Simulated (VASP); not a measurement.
# FePt: convergence, density of states

FePt, P4/mmm (no. 123), 2 atoms in the cell. PBE; PAW potentials Pt, Fe (PBE set). VASP 6.6.1.

Wanted: density of states by 0.5 eV bins within 20 %; centre of the states within 12 eV below the valence top within 0.1 eV; states at the Fermi level within 20 %.

What the run is for: density of states; Accuracy asked: screening; k mesh of the density: 11 × 11 × 8.

Centre of the states within 12 eV below the valence top: counted from the Fermi level.

POSCAR:
```
FePt
1.0
    2.7235000000      0.0000000000      0.0000000000
    0.0000000000      2.7235000000      0.0000000000
    0.0000000000      0.0000000000      3.7200000000
Pt Fe
1 1
Direct
    0.5000000000      0.5000000000      0.5000000000
    0.0000000000      0.0000000000      0.0000000000
```

The series start from Plane-wave cutoff (eV): 310; k-point mesh: 13 × 13 × 10; Energy points (NEDOS): 2001; Occupations for the DOS: ISMEAR=-5; Electronic threshold (eV): 1e-6; Precision mode (PREC): Accurate. Each series keeps the choices made before it, and each single choice may use up half of a tolerance. Times cover all steps of a run.

## Plane-wave cutoff (eV)

| Plane-wave cutoff (eV) | Density of states by 0.5 eV bins, largest deviation against the largest value | Centre of the states within 12 eV below the valence top (eV) | States at the Fermi level (states/eV/atom) | Time (s) |
|---|---|---|---|---|
| 220 | 5 % | -3.25 | 0.6713 | 18 |
| 270 | 0.33 % | -3.27 | 0.6806 | 20 |
| 310 | 0.64 % | -3.28 | 0.6831 | 24 |
| 350 | 0.36 % | -3.28 | 0.683 | 37 |
| 430 | 0.028 % | -3.28 | 0.6821 | 45 |
| 540 (reference) | 0 % | -3.28 | 0.6821 | 54 |

Chosen: 220, the loosest value from which every tighter one stays within half of the tolerance.

## k-point mesh

| k-point mesh | Density of states by 0.5 eV bins, largest deviation against the largest value | Centre of the states within 12 eV below the valence top (eV) | States at the Fermi level (states/eV/atom) | Time (s) |
|---|---|---|---|---|
| 6 × 6 × 4 | 11 % | -3.25 | 0.7498 | 14 |
| 7 × 7 × 5 | 9.6 % | -3.22 | 0.7866 | 15 |
| 9 × 9 × 7 | 7.6 % | -3.25 | 0.7407 | 15 |
| 11 × 11 × 8 | 3.8 % | -3.25 | 0.7038 | 16 |
| 13 × 13 × 10 | 1.3 % | -3.25 | 0.6713 | 18 |
| 16 × 16 × 12 | 1 % | -3.25 | 0.6732 | 24 |
| 20 × 20 × 15 | 0.54 % | -3.26 | 0.6613 | 36 |
| 24 × 24 × 17 | 0.45 % | -3.26 | 0.6533 | 46 |
| 29 × 29 × 22 (reference) | 0 % | -3.26 | 0.6537 | 76 |

Chosen: 11 × 11 × 8.

## Energy points (NEDOS)

| Energy points (NEDOS) | Density of states by 0.5 eV bins, largest deviation against the largest value | Centre of the states within 12 eV below the valence top (eV) | States at the Fermi level (states/eV/atom) | Time (s) |
|---|---|---|---|---|
| 301 | 1.5 % | -3.26 | 0.7065 | 17 |
| 501 | 2.6 % | -3.26 | 0.7012 | 17 |
| 1001 | 0.75 % | -3.26 | 0.7054 | 17 |
| 2001 | 0.18 % | -3.25 | 0.7038 | 16 |
| 4001 (reference) | 0 % | -3.25 | 0.7049 | 16 |

Chosen: 301.

## Occupations for the DOS

| Occupations for the DOS | Density of states by 0.5 eV bins, largest deviation against the largest value | Centre of the states within 12 eV below the valence top (eV) | States at the Fermi level (states/eV/atom) | Time (s) |
|---|---|---|---|---|
| ISMEAR=-5 | 0 % | -3.26 | 0.7065 | 17 |
| ISMEAR=-4 | 0 % | -3.26 | 0.7065 | 16 |
| ISMEAR=0 SIGMA=0.05 | 6.6 % | -3.27 | 0.7705 | 15 |
| ISMEAR=0 SIGMA=0.1 | 6.7 % | -3.27 | 0.6746 | 16 |
| ISMEAR=-15 SIGMA=0.025 | 0.043 % | -3.26 | 0.7064 | 19 |
| ISMEAR=1 SIGMA=0.1 | 6.4 % | -3.27 | 0.7247 | 18 |

Chosen: ISMEAR=-5; no other choice that stays within half of the tolerance saves 30 % of the time.

## Electronic threshold (eV)

| Electronic threshold (eV) | Density of states by 0.5 eV bins, largest deviation against the largest value | Centre of the states within 12 eV below the valence top (eV) | States at the Fermi level (states/eV/atom) | Time (s) |
|---|---|---|---|---|
| 0.001 | 2 % | -3.26 | 0.7056 | 15 |
| 0.0001 | 0.13 % | -3.26 | 0.7069 | 17 |
| 1e-5 | 0.17 % | -3.26 | 0.7085 | 17 |
| 1e-6 (reference) | 0 % | -3.26 | 0.7065 | 17 |

Chosen: 0.001.

## Precision mode (PREC)

| Precision mode (PREC) | Density of states by 0.5 eV bins, largest deviation against the largest value | Centre of the states within 12 eV below the valence top (eV) | States at the Fermi level (states/eV/atom) | Time (s) |
|---|---|---|---|---|
| Normal | 0.16 % | -3.26 | 0.7059 | 11 |
| Accurate (reference) | 0 % | -3.26 | 0.7056 | 15 |

Chosen: Normal.

## All choices together

| Input | Density of states by 0.5 eV bins, largest deviation against the largest value | Centre of the states within 12 eV below the valence top (eV) | States at the Fermi level (states/eV/atom) | Time (s) |
|---|---|---|---|---|
| the program's defaults but for cutoff and precision (naive) | 20 % | -3.21 | 0.732 | 13 |
| chosen settings | 4 % | -3.26 | 0.7059 | 11 |
| reference settings throughout | 0 % | -3.28 | 0.6528 | 232 |

The tolerance is met.

## The input

INCAR.step1:
```
GGA = PE
ISPIN = 2
MAGMOM = 0 3
LORBIT = 11
ISMEAR = 1
SIGMA = 0.1
LWAVE = False
LCHARG = True
NBANDS = 31
PREC = Normal
LASPH = True
LREAL = False
ALGO = Normal
EDIFF = 0.001
NELM = 200
GGA_COMPAT = False
ENCUT = 220
LMAXMIX = 4
KPAR = 4
```

INCAR.step2, as INCAR.step1 but for:
```
- ISMEAR = 1
- SIGMA = 0.1
- LCHARG = True
+ ISMEAR = -5
+ LCHARG = False
+ NEDOS = 301
+ EMIN = -8.3238
+ EMAX = 16.6762
+ ICHARG = 11
```

KPOINTS.step1:
```
k-points
0
Gamma
  11 11 8
```

KPOINTS.step2:
```
Automatic mesh
0
Gamma
  11 11 8
  0 0 0
```

Commands (each step's output is kept before the next begins):
```
cat potpaw_PBE.64/Pt/POTCAR potpaw_PBE.64/Fe/POTCAR > POTCAR
cp INCAR.step1 INCAR
cp KPOINTS.step1 KPOINTS
mpirun -np 4 vasp_std > vasp.out
cp INCAR.step2 INCAR
cp KPOINTS.step2 KPOINTS
mpirun -np 4 vasp_std > vasp.out
```

Limits: Spin-orbit coupling is off, though it shifts bands of the heavy elements by a tenth of an eV or more.

The chosen input took VASP 6.6.1 11 s on 4 cores (Intel Xeon Platinum 8488C (Sapphire Rapids)), a shared host.
